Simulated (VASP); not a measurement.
# CdWO4 (P2/c) in VASP: settings compared

The runs below take CdWO4 through single point, with HF, HSE06.

All numbers are computed with VASP 6.6.1; they aren't measurements. Logs are shortened: lines on timing, memory, paths and dates and some standing lists are left out, and cuts for length are marked.

### 1 The cell of the first run

It takes space group P2/c (No. 13, monoclinic). Conventional cell: a = 5.040 Å, b = 5.870 Å, c = 5.084 Å, α = 90.00°, β = 91.48°, γ = 90.00°. Within 2.9 Å of Cd (site symmetry 2) lie 6 O at 2.20 to 2.43 Å. Within 2.4 Å of W (site symmetry 2) lie 6 O at 1.78 to 2.15 Å. O (site symmetry 1) has 2 W at 1.92 to 2.15 Å and 1 Cd at 2.20 Å and 1 O at 2.39 Å within 2.5 Å. Within 2.5 Å of O (site symmetry 1) lie 1 W at 1.78 Å and 2 Cd at 2.28 to 2.43 Å.

### 2 Single point, HF

POSCAR reads:

```
CdWO4
1.0
    5.0400000000      0.0000000000      0.0000000000
    0.0000000000      5.8701000000      0.0000000000
   -0.1309573182      0.0000000000      5.0824131071
Cd W O
2 2 8
Direct
    0.5000000000      0.6972900000      0.2500000000
    0.5000000000      0.3027100000      0.7500000000
    0.0000000000      0.1785500000      0.2500000000
    0.0000000000      0.8214500000      0.7500000000
    0.2018000000      0.0955000000      0.9504000000
    0.7982000000      0.0955000000      0.5496000000
    0.7982000000      0.9045000000      0.0496000000
    0.2018000000      0.9045000000      0.4504000000
    0.2420000000      0.3703000000      0.3839000000
    0.7580000000      0.3703000000      0.1161000000
    0.7580000000      0.6297000000      0.6161000000
    0.2420000000      0.6297000000      0.8839000000
```

INCAR.step1 reads:

```
SYSTEM = CdWO4
  PREC = Accurate
  ENCUT = 520
  EDIFF = 1E-5
  ISMEAR = 0
  SIGMA = 0.01
  LREAL = .False.
  LASPH = .True.
  NELM = 60
  ALGO = Normal
  ISIF = 2
  LWAVE = .True.
  LCHARG = .False.
  GGA = PE
  NBANDS = 62
  LUSENCCL = .False.
```

INCAR.step2 reads:

```
SYSTEM = CdWO4
  PREC = Accurate
  ENCUT = 520
  EDIFF = 1E-6
  ISMEAR = 0
  SIGMA = 0.01
  LREAL = .False.
  LASPH = .True.
  NELM = 60
  ALGO = Normal
  ISIF = 2
  LWAVE = .False.
  LCHARG = .False.
  GGA = PE
  LHFCALC = .True.
  AEXX = 1.0
  ALDAC = 0.0
  AGGAC = 0.0
  PRECFOCK = Fast
  ISTART = 1
  NBANDS = 62
  LUSENCCL = .False.
```

KPOINTS reads:

```
regular mesh
0
Gamma
  2 2 2
  0 0 0
```

Potentials or basis: VASP PAW PBE potentials, release 64 (Cd, W_sv, O).

Run with:

```bash
cat potpaw_PBE.64/Cd/POTCAR potpaw_PBE.64/W_sv/POTCAR potpaw_PBE.64/O/POTCAR > POTCAR
cp INCAR.step1 INCAR
mpirun -np 1 vasp_std > vasp.out
cp INCAR.step2 INCAR
mpirun -np 1 vasp_std > vasp.out
```

OUTCAR:

```text
SYSTEM = CdWO4
   PREC = Accurate
   ENCUT = 520
   EDIFF = 1E-6
   ISMEAR = 0
   LREAL = .False.
   LASPH = .True.
   NELM = 60
   ISIF = 2
   GGA = PE
   LHFCALC = .True.
   AEXX = 1.0
   PRECFOCK = Fast
   ISTART = 1

 ion  position               nearest neighbor table
   1  0.500  0.697  0.250-   7 2.20   8 2.20  11 2.28  12 2.28   9 2.43  10 2.43   2 3.44   2 3.44
                             4 3.61   4 3.61
   2  0.500  0.303  0.750-   5 2.20   6 2.20   9 2.28  10 2.28  11 2.43  12 2.43   1 3.44   1 3.44
                             3 3.61   3 3.61
   3  0.000  0.179  0.250-   9 1.78  10 1.78   5 1.92   6 1.92   7 2.15   8 2.15   4 3.29   4 3.29
                             2 3.61   2 3.61
   4  0.000  0.821  0.750-  11 1.78  12 1.78   7 1.92   8 1.92   5 2.15   6 2.15   3 3.29   3 3.29
                             1 3.61   1 3.61
   5  0.202  0.096  0.950-   3 1.92   4 2.15   2 2.20
   6  0.798  0.096  0.550-   3 1.92   4 2.15   2 2.20
   7  0.798  0.904  0.050-   4 1.92   3 2.15   1 2.20
   8  0.202  0.904  0.450-   4 1.92   3 2.15   1 2.20
   9  0.242  0.370  0.384-   3 1.78   2 2.28   1 2.43
  10  0.758  0.370  0.116-   3 1.78   2 2.28   1 2.43
  11  0.758  0.630  0.616-   4 1.78   1 2.28   2 2.43
  12  0.242  0.630  0.884-   4 1.78   1 2.28   2 2.43

  LATTYP: Found a simple monoclinic cell.
 ALAT       =     5.0400000000
 B/A-ratio  =     1.1647023810
 C/A-ratio  =     1.0087500000
 COS(beta)  =    -0.0257582105

  Lattice vectors:

 A1 = (   5.0400000000,   0.0000000000,   0.0000000000)
 A2 = (   0.0000000000,   5.8701000000,   0.0000000000)
 A3 = (  -0.1309573182,   0.0000000000,   5.0824131071)

Analysis of symmetry for initial positions (statically):
=====================================================================
 Subroutine PRICEL returns:
 Original cell was already a primitive cell.

 Routine SETGRP: Setting up the symmetry group for a
 simple monoclinic supercell.

 Subroutine GETGRP returns: Found  4 space group operations
 (whereof  2 operations were pure point group operations)
 out of a pool of  4 trial point group operations.

The static configuration has the point symmetry S_2 .
 The point group associated with its full space group is C_2h.

Analysis of symmetry for dynamics (positions and initial velocities):
=====================================================================
 Subroutine PRICEL returns:
 Original cell was already a primitive cell.

 Routine SETGRP: Setting up the symmetry group for a
 simple monoclinic supercell.

 Subroutine GETGRP returns: Found  4 space group operations
 (whereof  2 operations were pure point group operations)
 out of a pool of  4 trial point group operations.

The dynamic configuration has the point symmetry S_2 .
 The point group associated with its full space group is C_2h.

 Subroutine INISYM returns: Found  4 space group operations
 (whereof  2 operations are pure point group operations),
 and found     1 'primitive' translations

----------------------------------------------------------------------------------------

                                     Primitive cell

  volume of cell :     150.3647

  direct lattice vectors                    reciprocal lattice vectors
     5.040000000  0.000000000  0.000000000     0.198412698 -0.000000000  0.005112452
     0.000000000  5.870100000  0.000000000     0.000000000  0.170354849 -0.000000000
    -0.130957318  0.000000000  5.082413107     0.000000000  0.000000000  0.196756930

  length of vectors
     5.040000000  5.870100000  5.084100000     0.198478553  0.170354849  0.196756930

  position of ions in fractional coordinates (direct lattice)
     0.500000000  0.697290000  0.250000000
     0.500000000  0.302710000  0.750000000
     0.000000000  0.178550000  0.250000000
     0.000000000  0.821450000  0.750000000
     0.201800000  0.095500000  0.950400000
     0.798200000  0.095500000  0.549600000
     0.798200000  0.904500000  0.049600000
[... 32 lines left out ...]
     0.099206349 -0.000000000  0.002556226     0.500000000  0.000000000  0.000000000
     0.000000000  0.085177425 -0.000000000     0.000000000  0.500000000  0.000000000
     0.000000000  0.000000000  0.098378465     0.000000000  0.000000000  0.500000000

  Length of vectors
     0.099239277  0.085177425  0.098378465

  Shift w.r.t. Gamma in fractional coordinates (k-lattice)
     0.000000000  0.000000000  0.000000000

 Subroutine IBZKPT returns following result:
 ===========================================

 Found      8 irreducible k-points:

 Following reciprocal coordinates:
            Coordinates               Weight
  0.000000  0.000000  0.000000      1.000000
  0.500000  0.000000  0.000000      1.000000
  0.000000  0.500000  0.000000      1.000000
  0.500000  0.500000  0.000000      1.000000
  0.000000  0.000000  0.500000      1.000000
  0.500000  0.000000  0.500000      1.000000
  0.000000  0.500000  0.500000      1.000000
  0.500000  0.500000  0.500000      1.000000
   k-points           NKPTS =      8   k-points in BZ     NKDIM =      8   number of bands    NBANDS=     62
   number of dos      NEDOS =    301   number of ions     NIONS =     12
   total plane-waves  NPLWV =  76800
   dimension x,y,z NGX =    40 NGY =   48 NGZ =   40
   dimension x,y,z NGXF=    80 NGYF=   96 NGZF=   80
   ions per type =               2   2   8
   NGX,Y,Z   is equivalent  to a cutoff of  13.19, 13.59, 13.08 a.u.
   NGXF,Y,Z  is equivalent  to a cutoff of  26.39, 27.19, 26.16 a.u.
 SYSTEM =  CdWO4
   PREC   = accura    normal or accurate (medium, high low for compatibility)
   ISTART =      1    job   : 0-new  1-cont  2-samecut
   ICHARG =      0    charge: 1-file 2-atom 10-const
   ISPIN  =      1    spin polarized calculation?
   LNONCOLLINEAR =      F non collinear calculations
   LSORBIT =      F    spin-orbit coupling
   LASPH  =      T    aspherical Exc in radial PAW
   ENCUT  =  520.0 eV  38.22 Ry    6.18 a.u.   9.37 10.91  9.45*2*pi/ulx,y,z
   NELM   =     60;   NELMIN=  2; NELMDL=  0     # of ELM steps
   EDIFF  = 0.1E-05   stopping-criterion for ELM
   LREAL  =      F    real-space projection
   EDIFFG = 0.1E-04   stopping-criterion for IOM
   NSW    =      0    number of steps for IOM
   IBRION =     -1    ionic relax: 0-MD 1-quasi-New 2-CG
   NFREE  =      0    steps in history (QN), initial steepest desc. (CG)
   ISIF   =      2    stress and relaxation
   ISYM   =      3    0-nonsym 1-usesym 2-fastsym
   POTIM  = 0.5000    time-step for ionic-motion
   TEBEG  =    0.0;   TEEND  =   0.0 temperature during run
   PSTRESS=    0.0 pullay stress
   NELECT =     100.0000    total number of electrons
   NUPDOWN=      -1.0000    fix difference up-down
   EMIN   =  10.00;   EMAX   =-10.00  energy-range for DOS
   EFERMI =   0.00;   METHOD = LEGACY
   ISMEAR =     0;   SIGMA  =   0.01  broadening in eV -4-tet -1-fermi 0-gaus
   EFERMI_NEDOS =   21; number of points for ismear=-14 and -15
   IALGO  =     38    algorithm
   IMIX   =      1    mixing-type and parameters
     AMIX     =   0.40;   BMIX     =  1.00
     AMIX_MAG =   1.60;   BMIX_MAG =  1.00
  volume/ion in A,a.u.               =      12.53        84.56
  Fermi-wavevector in a.u.,A,eV,Ry     =   1.428980  2.700381 27.782879  2.041984
  Thomas-Fermi vector in A             =   2.548983
   LORBIT       =      0    0 simple, 1 ext, 2 COOP (PROOUT), +10 PAW based schemes
   GGA     = PE    functional components
   LHFCALC =     T    Hartree Fock is set to
   PRECFOCK=fast      Normal, Fast or Accurate (Low or Medium for compatibility)
   ENCUT4O =  -1.0   cutoff for four orbital integrals eV
   NKREDX  =     1    reduce k-point grid by
   NKREDY  =     1    reduce k-point grid by
   NKREDZ  =     1    reduce k-point grid by
   AEXX    =    1.0000 exact exchange contribution
   HFSCREEN=    0.0000 screening length (either q_TF or 0.3 A-1)
   HFSCREENC=   0.0000 screening length for correlation (either q_TF or 0.3 A-1)
   ENCUTFOCK=  -1.0 apply spherical cutoff to Coloumb kernel
   IVDW    =     0    specifies the selected vdW correction
   LEPSILON=     F    determine dielectric tensor
   LRPA    =     F    only Hartree local field effects (RPA)
 non-spin polarized calculation
 Gauss-broadening in eV      SIGMA  =   0.01
  energy-cutoff  :      520.00
  volume of cell :      150.36
 maximum number of plane-waves:      4071
 NGX is ok and might be reduce to    40
  NGX = 20; NGY = 24; NGZ = 20

 number of electron     100.0000007 magnetization

 Free energy of the ion-electron system (eV)
  ---------------------------------------------------
  ext. energy  EPLUGINS =         0.00000000
  ---------------------------------------------------
  free energy    TOTEN  =      -192.94528745 eV

  energy without entropy =     -192.94528745  energy(sigma->0) =     -192.94528745

 E-fermi :  -2.7216     XC(G=0):   0.0000

 val. band max:       -2.9316505585   @ k =   0.0000   0.5000   0.0000
 cond. band min:      10.0342693476   @ k =   0.0000   0.5000   0.0000
 fundamental gap:     12.9659199060
 Fermi energy:        -2.7216186752

 k-point     1 :       0.0000    0.0000    0.0000
  band No.  band energies     occupation
      1     -91.0719      2.00000
      2     -91.0616      2.00000
      3     -49.4711      2.00000
      4     -49.4435      2.00000
      5     -49.4012      2.00000
      6     -49.3214      2.00000
[... 509 lines left out ...]
     61      16.4838      0.00000
     62      16.4838      0.00000

------------------------ aborting loop because EDIFF is reached ----------------------------------------

  FORCE on cell =-STRESS in cart. coord.  units (eV):
  Direction    XX          YY          ZZ          XY          YZ          ZX
  --------------------------------------------------------------------------------------
  -------------------------------------------------------------------------------------
  Total       -3.4087677     -3.0626640     -1.7247817      0.0000000      0.0000000     -1.4404915
  in kB      -36.3213502    -32.6335208    -18.3780195      0.0000000      0.0000000    -15.3488303
  external PRESSURE =     -29.1109635 kB  Pullay stress =       0.0000000 kB

 VOLUME and BASIS-vectors are now :
 -----------------------------------------------------------------------------
  energy-cutoff  :      520.00
  volume of cell :      150.36
      direct lattice vectors                 reciprocal lattice vectors
     5.040000000  0.000000000  0.000000000     0.198412698 -0.000000000  0.005112452
     0.000000000  5.870100000  0.000000000     0.000000000  0.170354849 -0.000000000
    -0.130957318  0.000000000  5.082413107     0.000000000  0.000000000  0.196756930

 POSITION                                       TOTAL-FORCE (eV/Angst)
 -----------------------------------------------------------------------------------
      2.48726      4.09316      1.27060         0.000000     -0.188386     -0.000000
      2.42178      1.77694      3.81181         0.000000      0.188386      0.000000
     -0.03274      1.04811      1.27060         0.000000      1.195393      0.000000
     -0.09822      4.82199      3.81181         0.000000     -1.195393     -0.000000
      0.89261      0.56059      4.83033        -0.788182     -0.211580      0.523625
      3.95095      0.56059      2.79329         0.788182     -0.211580     -0.523625
      4.01643      5.30951      0.25209         0.788182      0.211580     -0.523625
      0.95809      5.30951      2.28912        -0.788182      0.211580      0.523625
      1.16941      2.17370      1.95114        -1.261283     -1.155279     -0.661067
      3.80512      2.17370      0.59007         1.261283     -1.155279      0.661067
      3.73964      3.69640      3.13127         1.261283      1.155279      0.661067
      1.10393      3.69640      4.49234        -1.261283      1.155279     -0.661067
 -----------------------------------------------------------------------------------
    total drift:                                0.000001      0.000000      0.000000

  FREE ENERGIE OF THE ION-ELECTRON SYSTEM (eV)
  ---------------------------------------------------
  free  energy   TOTEN  =      -192.9452874500 eV

  energy  without entropy=     -192.9452874500  energy(sigma->0) =     -192.94528745
```

Wall time 25 min (1 × NVIDIA H100 80GB with 1 thread of AMD EPYC 7R13 (Zen 3), shared host); peak memory 1.4 GiB.

Results:

| Quantity | Value |
| --- | --- |
| Free energy | -192.9453 eV |
| Pressure | -2.9 GPa |
| Largest force | 1.834 eV/Å |
| Band gap on the k mesh | 12.97 eV |

Forces on the atoms (eV/Å):
```
Cd   0.000 -0.188  0.000
Cd   0.000  0.188  0.000
W    0.000  1.195  0.000
W    0.000 -1.195  0.000
O   -0.788 -0.212  0.524
O    0.788 -0.212 -0.524
O    0.788  0.212 -0.524
O   -0.788  0.212  0.524
O   -1.261 -1.155 -0.661
O    1.261 -1.155  0.661
O    1.261  1.155  0.661
O   -1.261  1.155 -0.661
```

Caveat: the k points lie up to 0.62 Å⁻¹ apart; the PAW data sets were made with another functional, which shifts forces and pressure a little; spin-orbit coupling is left out, which moves the levels of the heavy elements. A k mesh can miss the band edges.

### 3 Single point, HSE06, non-collinear spin, zero start, spin-orbit coupling

POSCAR is that of step 2.

INCAR.step1 reads:

```
  ALGO = Normal
  EDIFF = 1E-5
  ENCUT = 520
  GGA = PE
  GGA_COMPAT = False
  ISIF = 2
  ISMEAR = 0
  LASPH = True
  LMAXMIX = 4
  LNONCOLLINEAR = True
  LORBIT = 11
  LORBMOM = True
  LREAL = False
  LSORBIT = True
  LUSENCCL = False
  LWAVE = True
  MAGMOM = 0 0 0 0 0 0 0 0 0 0 0 0 0 0 0 0 0 0 0 0 0 0 0 0 0 0 0 0 0 0 0 0 0 0 0 0
  NBANDS = 122
  NELM = 150
  PREC = Accurate
  SIGMA = 0.01
```

INCAR.step2 reads:

```
  ALGO = Normal
  EDIFF = 1E-7
  ENCUT = 520
  GGA = PE
  GGA_COMPAT = False
  HFSCREEN = 0.2079
  ISIF = 2
  ISMEAR = 0
  ISTART = 1
  LASPH = True
  LCHARG = True
  LHFCALC = True
  LMAXMIX = 4
  LNONCOLLINEAR = True
  LORBIT = 11
  LORBMOM = True
  LREAL = False
  LSORBIT = True
  LUSENCCL = False
  LVHAR = True
  LWAVE = False
  MAGMOM = 0 0 0 0 0 0 0 0 0 0 0 0 0 0 0 0 0 0 0 0 0 0 0 0 0 0 0 0 0 0 0 0 0 0 0 0
  NBANDS = 122
  NELM = 150
  PREC = Accurate
  PRECFOCK = Fast
  SIGMA = 0.01
```

KPOINTS reads:

```
k-points
0
Gamma
  2 2 2
```

Potentials or basis: VASP PAW PBE potentials, release 64 (Cd, W_sv, O).

Run with:

```bash
cat potpaw_PBE.64/Cd/POTCAR potpaw_PBE.64/W_sv/POTCAR potpaw_PBE.64/O/POTCAR > POTCAR
cp INCAR.step1 INCAR
mpirun -np 1 vasp_ncl > vasp.out
cp INCAR.step2 INCAR
mpirun -np 1 vasp_ncl > vasp.out
```

Run time: 69 min. Hardware: 1 × NVIDIA H100 80GB with 1 thread of AMD EPYC 7R13 (Zen 3), shared host; peak memory 1.6 GiB.

Results (log left out):

```
Free energy                                           : -111.7255 eV
Pressure                                              : 0.8 GPa
Largest force                                         : 0.275 eV/Å
Net moment                                            : 0.00 μB per cell
Valence electrons inside the program's atomic spheres : Cd 10.19; W 12.02; O 5.10, 5.08 (each value once)
```

Forces on the atoms (eV/Å):
```
Cd   0.000 -0.095  0.000
Cd   0.000  0.095  0.000
W    0.000 -0.090  0.000
W    0.000  0.090  0.000
O   -0.221 -0.057  0.153
O    0.221 -0.057 -0.153
O    0.221  0.057 -0.153
O   -0.221  0.057  0.153
O   -0.080 -0.068 -0.036
O    0.080 -0.068  0.036
O    0.080  0.068  0.036
O   -0.080  0.068 -0.036
```

Stress tensor (GPa, compression positive):
```
0.77 0.00 0.24
0.00 1.36 0.00
0.24 0.00 0.25
```

Moments on the atoms (μB; x, y, z):
```
Cd  0.00 0.00 0.00
Cd  0.00 0.00 0.00
W   0.00 0.00 0.00
W   0.00 0.00 0.00
O   0.00 0.00 0.00
O   0.00 0.00 0.00
O   0.00 0.00 0.00
O   0.00 0.00 0.00
O   0.00 0.00 0.00
O   0.00 0.00 0.00
O   0.00 0.00 0.00
O   0.00 0.00 0.00
```

Caveat: the k points lie up to 0.62 Å⁻¹ apart; the PAW data sets were made with another functional, which shifts forces and pressure a little.
